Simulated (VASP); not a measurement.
## Rh5Pb6 (a cell with a defect): single point with PBE

The system is Rh5Pb6 (a cell with a defect).

```
Rh Pb
1.0
     2.84320    4.92457    0.00000
    -2.84320    4.92457    0.00000
     0.00000    0.00000    8.86911
Rh Pb
5 6
Direct
  0.48109 0.51998 0.00110
  0.52090 0.00001 0.00131
  0.00103 0.48214 0.00057
  0.49345 0.50648 0.50129
  0.50847 0.99902 0.50124
  0.32360 0.33799 0.25678
  0.67853 0.66036 0.25682
  0.00095 0.00065 0.00359
  0.32426 0.33748 0.74548
  0.67785 0.66084 0.74542
  0.00104 0.00492 0.49773
```

| Item | Value |
| --- | --- |
| Program | VASP 6.6.1 |
| Task | single point |
| Functional | PBE |
| Potentials or basis | VASP PAW PBE potentials, release 64 (Rh_pv, Pb_d) |
| Cutoff | 520 eV |
| k mesh | 3 × 3 × 2 |
| Occupations | fermi-dirac, width 0.1 eV |
| Spin | no spin polarisation |

| Property | Result |
| --- | --- |
| Pressure | 2.1 GPa |
| Largest force | 0.010 eV/Å |
| Band gap on the k mesh | none (metal or under the smearing width) |

Forces on the atoms (eV/Å):
```
Rh   0.010 -0.002  0.002
Rh  -0.003 -0.009 -0.004
Rh  -0.007  0.007  0.000
Rh   0.004  0.001  0.001
Rh   0.000 -0.003  0.001
Pb  -0.001 -0.002  0.004
Pb   0.000  0.003  0.003
Pb   0.001  0.002 -0.002
Pb  -0.004  0.000 -0.004
Pb   0.003  0.001 -0.002
Pb  -0.003  0.002  0.001
```

Stress tensor (GPa, compression positive):
```
 2.47 -0.55  0.00
-0.55  3.10 -0.01
 0.00 -0.01  0.65
```

Levels at points of the mesh, in eV from the Fermi level:
```csv
k point,band 77,band 78,band 79,band 80,band 81,band 82
"(0.00, 0.00, 0.00)",-0.81,-0.74,-0.60,-0.52,-0.31,-0.21
"(0.00, 0.00, 0.50)",-0.86,-0.61,-0.60,-0.44,0.05,0.18
```

It took 6.6 min on 1 thread of Intel(R) Xeon(R) Platinum 8259CL CPU @ 2.50GHz (Skylake/Cascade Lake), on a shared host, peak memory 0.44 GiB.

Caveat: the k mesh is coarse (spacing up to 0.43 Å⁻¹), so the values aren't converged. Spin-orbit coupling is left out, which matters for the levels of Pb.
